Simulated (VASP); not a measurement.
# MoRh (P-6m2) in VASP: single point with PBEsol

Aim: the single point of MoRh with PBEsol.

All numbers are computed with VASP 6.6.1; they aren't measurements. Logs are shortened: lines on timing, memory, paths and dates and some standing lists are left out, and cuts for length are marked.

### 1 The cell of the first run

Symmetry: P-6m2, No. 187, hexagonal system. The conventional cell has a = 2.795 Å, b = 2.795 Å, c = 4.437 Å, α = 90.00°, β = 90.00°, γ = 120.00°. Within 3.6 Å of Mo (site symmetry -6m2) lie 6 Rh at 2.74 Å and 6 Mo at 2.80 Å. Rh (site symmetry -6m2) has 6 Mo at 2.74 Å and 6 Rh at 2.80 Å within 3.6 Å.

### 2 Single point, PBEsol

File INCAR:

```
SYSTEM = MoRh
PREC = Accurate
ENCUT = 500
EDIFF = 1E-6
ISMEAR = 0
SIGMA = 0.1
LREAL = .FALSE.
LASPH = .TRUE.
NELM = 120
ALGO = Normal
ISIF = 2
LWAVE = .FALSE.
LCHARG = .FALSE.
GGA = PS
NBANDS = 22
GGA_COMPAT = .FALSE.
```

File KPOINTS:

```
regular mesh
0
G
  8 8 5
  0 0 0
```

File POSCAR:

```
MoRh
1.0
    2.7954330000      0.0000000000      0.0000000000
   -1.3977160000      2.4209160000      0.0000000000
    0.0000000000      0.0000000000      4.4373670000
Mo Rh
1 1
Direct
    0.0000000000      0.0000000000      0.5000000000
    0.3333333333      0.6666666667      0.0000000000
```

Potentials or basis: VASP PAW PBE potentials, release 64 (Mo_sv, Rh_pv).

On the command line:

```sh
> cat potpaw_PBE.64/Mo_sv/POTCAR potpaw_PBE.64/Rh_pv/POTCAR > POTCAR
> mpirun -np 1 vasp_std > vasp.out
```

OUTCAR:

```text
SYSTEM = MoRh
   PREC = Accurate
   ENCUT = 500
   EDIFF = 1E-6
   ISMEAR = 0
   LREAL = .FALSE.
   LASPH = .TRUE.
   NELM = 120
   ISIF = 2
   GGA = PS

 ion  position               nearest neighbor table
   1  0.000  0.000  0.500-   2 2.74   2 2.74   2 2.74   2 2.74   2 2.74   2 2.74
   2  0.333  0.667  0.000-   1 2.74   1 2.74   1 2.74   1 2.74   1 2.74   1 2.74

  LATTYP: Found a hexagonal cell.
 ALAT       =     2.7954330000
 C/A-ratio  =     1.5873630311

  Lattice vectors:

 A1 = (   2.7954330000,   0.0000000000,   0.0000000000)
 A2 = (  -1.3977160000,   2.4209160000,   0.0000000000)
 A3 = (   0.0000000000,   0.0000000000,   4.4373670000)

Analysis of symmetry for initial positions (statically):
=====================================================================
 Subroutine PRICEL returns:
 Original cell was already a primitive cell.

 Routine SETGRP: Setting up the symmetry group for a
 hexagonal supercell.

 Subroutine GETGRP returns: Found 12 space group operations
 (whereof 12 operations were pure point group operations)
 out of a pool of 24 trial point group operations.

The static configuration has the point symmetry D_3h.

Analysis of symmetry for dynamics (positions and initial velocities):
=====================================================================
 Subroutine PRICEL returns:
 Original cell was already a primitive cell.

 Routine SETGRP: Setting up the symmetry group for a
 hexagonal supercell.

 Subroutine GETGRP returns: Found 12 space group operations
 (whereof 12 operations were pure point group operations)
 out of a pool of 24 trial point group operations.

The dynamic configuration has the point symmetry D_3h.

 Subroutine INISYM returns: Found 12 space group operations
 (whereof 12 operations are pure point group operations),
 and found     1 'primitive' translations

----------------------------------------------------------------------------------------

                                     Primitive cell

  volume of cell :      30.0299

  direct lattice vectors                    reciprocal lattice vectors
     2.795433000  0.000000000  0.000000000     0.357726334  0.206533321  0.000000000
    -1.397716000  2.420916000  0.000000000     0.000000000  0.413066790  0.000000000
     0.000000000  0.000000000  4.437367000     0.000000000  0.000000000  0.225358867

  length of vectors
     2.795433000  2.795432756  4.437367000     0.413066754  0.413066790  0.225358867

  position of ions in fractional coordinates (direct lattice)
     0.000000000  0.000000000  0.500000000
     0.333333333  0.666666667  0.000000000

  ion indices of the primitive-cell ions
   primitive index   ion index
                 1           1
                 2           2

----------------------------------------------------------------------------------------

 KPOINTS: regular mesh

Automatic generation of k-mesh.
 Grid dimensions read from file:
 generate k-points for:    8    8    5

 Generating k-lattice:

  Cartesian coordinates                     Fractional coordinates (reciprocal lattice)
     0.044715792  0.025816665  0.000000000     0.125000000  0.000000000  0.000000000
     0.000000000  0.051633349  0.000000000     0.000000000  0.125000000  0.000000000
     0.000000000  0.000000000  0.045071773     0.000000000  0.000000000  0.200000000

  Length of vectors
     0.051633344  0.051633349  0.045071773

  Shift w.r.t. Gamma in fractional coordinates (k-lattice)
     0.000000000  0.000000000  0.000000000

 Subroutine IBZKPT returns following result:
 ===========================================

 Found     30 irreducible k-points:

 Following reciprocal coordinates:
            Coordinates               Weight
  0.000000  0.000000  0.000000      1.000000
  0.125000  0.000000  0.000000      6.000000
  0.250000  0.000000  0.000000      6.000000
  0.375000  0.000000  0.000000      6.000000
  0.500000  0.000000  0.000000      3.000000
  0.125000  0.125000  0.000000      6.000000
[... 16 lines left out ...]
  0.250000  0.000000  0.400000     12.000000
  0.375000  0.000000  0.400000     12.000000
 [... further k-points ...]
   k-points           NKPTS =     30   k-points in BZ     NKDIM =     30   number of bands    NBANDS=     22
   number of dos      NEDOS =    301   number of ions     NIONS =      2
   total plane-waves  NPLWV =  12800
   dimension x,y,z NGX =    20 NGY =   20 NGZ =   32
   dimension x,y,z NGXF=    40 NGYF=   40 NGZF=   64
   ions per type =               1   1
   NGX,Y,Z   is equivalent  to a cutoff of  11.89, 11.89, 11.99 a.u.
   NGXF,Y,Z  is equivalent  to a cutoff of  23.79, 23.79, 23.98 a.u.
 SYSTEM =  MoRh
   PREC   = accura    normal or accurate (medium, high low for compatibility)
   ISTART =      0    job   : 0-new  1-cont  2-samecut
   ICHARG =      2    charge: 1-file 2-atom 10-const
   ISPIN  =      1    spin polarized calculation?
   LNONCOLLINEAR =      F non collinear calculations
   LSORBIT =      F    spin-orbit coupling
   LASPH  =      T    aspherical Exc in radial PAW
   ENCUT  =  500.0 eV  36.75 Ry    6.06 a.u.   5.10  5.10  8.09*2*pi/ulx,y,z
   NELM   =    120;   NELMIN=  2; NELMDL= -5     # of ELM steps
   EDIFF  = 0.1E-05   stopping-criterion for ELM
   LREAL  =      F    real-space projection
   EDIFFG = 0.1E-04   stopping-criterion for IOM
   NSW    =      0    number of steps for IOM
   IBRION =     -1    ionic relax: 0-MD 1-quasi-New 2-CG
   NFREE  =      0    steps in history (QN), initial steepest desc. (CG)
   ISIF   =      2    stress and relaxation
   ISYM   =      2    0-nonsym 1-usesym 2-fastsym
   POTIM  = 0.5000    time-step for ionic-motion
   TEBEG  =    0.0;   TEEND  =   0.0 temperature during run
   PSTRESS=    0.0 pullay stress
   NELECT =      29.0000    total number of electrons
   NUPDOWN=      -1.0000    fix difference up-down
   EMIN   =  10.00;   EMAX   =-10.00  energy-range for DOS
   EFERMI =   0.00;   METHOD = LEGACY
   ISMEAR =     0;   SIGMA  =   0.10  broadening in eV -4-tet -1-fermi 0-gaus
   EFERMI_NEDOS =   21; number of points for ismear=-14 and -15
   IALGO  =     38    algorithm
   IMIX   =      4    mixing-type and parameters
     AMIX     =   0.40;   BMIX     =  1.00
     AMIX_MAG =   1.60;   BMIX_MAG =  1.00
  volume/ion in A,a.u.               =      15.01       101.33
  Fermi-wavevector in a.u.,A,eV,Ry     =   1.618165  3.057888 35.626279  2.618458
  Thomas-Fermi vector in A             =   2.712472
   LORBIT       =      0    0 simple, 1 ext, 2 COOP (PROOUT), +10 PAW based schemes
   GGA     = PS    functional components
   LHFCALC =     F    Hartree Fock is set to
   AEXX    =    0.0000 exact exchange contribution
   IVDW    =     0    specifies the selected vdW correction
   LEPSILON=     F    determine dielectric tensor
   LRPA    =     F    only Hartree local field effects (RPA)
 non-spin polarized calculation
 Gauss-broadening in eV      SIGMA  =   0.10
  energy-cutoff  :      500.00
  volume of cell :       30.03
 maximum number of plane-waves:       772
   NGX = 11   NGY = 11   NGZ = 17

 number of electron      28.9999989 magnetization

 Free energy of the ion-electron system (eV)
  ---------------------------------------------------
  ext. energy  EPLUGINS =         0.00000000
  ---------------------------------------------------
  free energy    TOTEN  =       -20.08787480 eV

  energy without entropy =      -20.07633351  energy(sigma->0) =      -20.08210416

 E-fermi :  11.5764     XC(G=0): -13.7122

 val. band max:       11.5554776071   @ k =   0.1250   0.0000   0.0000
 cond. band min:      11.5855322110   @ k =   0.1250   0.0000   0.0000
 fundamental gap:      0.0300546040
 Fermi energy:        11.5763592348

 k-point     1 :       0.0000    0.0000    0.0000
  band No.  band energies     occupation
      1     -49.3106      2.00000
      2     -35.0007      2.00000
      3     -34.5985      2.00000
      4     -34.5985      2.00000
      5     -23.4606      2.00000
      6     -22.7672      2.00000
[... 14 lines left out ...]
     21      25.5375      0.00000
     22      28.2407      0.00000

 k-point     2 :       0.1250    0.0000    0.0000
  band No.  band energies     occupation
      1     -49.2858      2.00000
      2     -34.9916      2.00000
      3     -34.6547      2.00000
      4     -34.6122      2.00000
      5     -23.4404      2.00000
      6     -22.9377      2.00000
[... 14 lines left out ...]
     21      26.5361      0.00000
     22      28.8025      0.00000

 k-point     3 :       0.2500    0.0000    0.0000
  band No.  band energies     occupation
      1     -49.2256      2.00000
      2     -34.9694      2.00000
      3     -34.7887      2.00000
      4     -34.6451      2.00000
      5     -23.3912      2.00000
      6     -23.3369      2.00000
[... 14 lines left out ...]
     21      25.0713      0.00000
     22      27.5344      0.00000

 k-point     4 :       0.3750    0.0000    0.0000
  band No.  band energies     occupation
      1     -49.1645      2.00000
      2     -34.9472      2.00000
      3     -34.9209      2.00000
      4     -34.6777      2.00000
      5     -23.7206      2.00000
      6     -23.3413      2.00000
[... 14 lines left out ...]
     21      21.8311      0.00000
     22      25.1879      0.00000

 k-point     5 :       0.5000    0.0000    0.0000
  band No.  band energies     occupation
      1     -49.1390      2.00000
      2     -34.9751      2.00000
      3     -34.9380      2.00000
      4     -34.6912      2.00000
      5     -23.8753      2.00000
      6     -23.3205      2.00000
[... 417 lines left out ...]
 k-point    22 :       0.1250    0.0000    0.4000
  band No.  band energies     occupation
      1     -49.2872      2.00000
      2     -34.9789      2.00000
      3     -34.6552      2.00000
      4     -34.6119      2.00000
      5     -23.4739      2.00000
      6     -22.9364      2.00000
[... 14 lines left out ...]
     21      26.0493      0.00000
     22      27.8572      0.00000

 k-point    23 :       0.2500    0.0000    0.4000
  band No.  band energies     occupation
      1     -49.2263      2.00000
      2     -34.9628      2.00000
      3     -34.7908      2.00000
      4     -34.6447      2.00000
      5     -23.4080      2.00000
      6     -23.3308      2.00000
[... 14 lines left out ...]
     21      26.6167      0.00000
     22      27.3429      0.00000

 k-point    24 :       0.3750    0.0000    0.4000
  band No.  band energies     occupation
      1     -49.1646      2.00000
      2     -34.9467      2.00000
      3     -34.9243      2.00000
      4     -34.6773      2.00000
      5     -23.7108      2.00000
      6     -23.3412      2.00000
[... 14 lines left out ...]
     21      24.6801      0.00000
     22      26.6563      0.00000

 [... further k-points ...]

------------------------ aborting loop because EDIFF is reached ----------------------------------------

  FORCE on cell =-STRESS in cart. coord.  units (eV):
  Direction    XX          YY          ZZ          XY          YZ          ZX
  --------------------------------------------------------------------------------------
  -------------------------------------------------------------------------------------
  Total       -2.1490536     -2.1490536     -2.5045207     -0.0000004      0.0000000     -0.0000000
  in kB     -114.6578196   -114.6578203   -133.6229502     -0.0000237      0.0000000     -0.0000000
  external PRESSURE =    -120.9795300 kB  Pullay stress =       0.0000000 kB

 VOLUME and BASIS-vectors are now :
 -----------------------------------------------------------------------------
  energy-cutoff  :      500.00
  volume of cell :       30.03
      direct lattice vectors                 reciprocal lattice vectors
     2.795433000  0.000000000  0.000000000     0.357726334  0.206533321  0.000000000
    -1.397716000  2.420916000  0.000000000     0.000000000  0.413066790  0.000000000
     0.000000000  0.000000000  4.437367000     0.000000000  0.000000000  0.225358867

 POSITION                                       TOTAL-FORCE (eV/Angst)
 -----------------------------------------------------------------------------------
      0.00000      0.00000      2.21868        -0.000000      0.000000      0.000000
      0.00000      1.61394      0.00000         0.000000      0.000000      0.000000
 -----------------------------------------------------------------------------------
    total drift:                                0.000002     -0.000000     -0.000000

  FREE ENERGIE OF THE ION-ELECTRON SYSTEM (eV)
  ---------------------------------------------------
  free  energy   TOTEN  =       -20.0878748027 eV

  energy  without entropy=      -20.0763335143  energy(sigma->0) =      -20.08210416
```

Wall time 26 s (1 thread of Intel Xeon 8259CL, shared host); peak memory 0.15 GiB.

Results:

```yaml
Free_energy: -20.0879 eV
Pressure: -12.1 GPa
Band_gap_on_the_k_mesh: zero (an odd number of electrons rules out a gap without spin polarisation)
```

Levels at points of the mesh, in eV from the Fermi level:
| k point | band 12 | band 13 | band 14 | band 15 | band 16 | band 17 | band 18 | band 19 |
| --- | --- | --- | --- | --- | --- | --- | --- | --- |
| (0.00, 0.00, 0.00) | -1.79 | -1.33 | -1.33 | -0.52 | -0.52 | 1.36 | 2.48 | 2.48 |
| (0.50, 0.00, 0.00) | -1.59 | -1.45 | -0.75 | 0.51 | 2.78 | 3.89 | 4.16 | 6.73 |

Caveat: the cell stands under tension; the PAW data sets were made with another functional, which shifts forces and pressure a little.
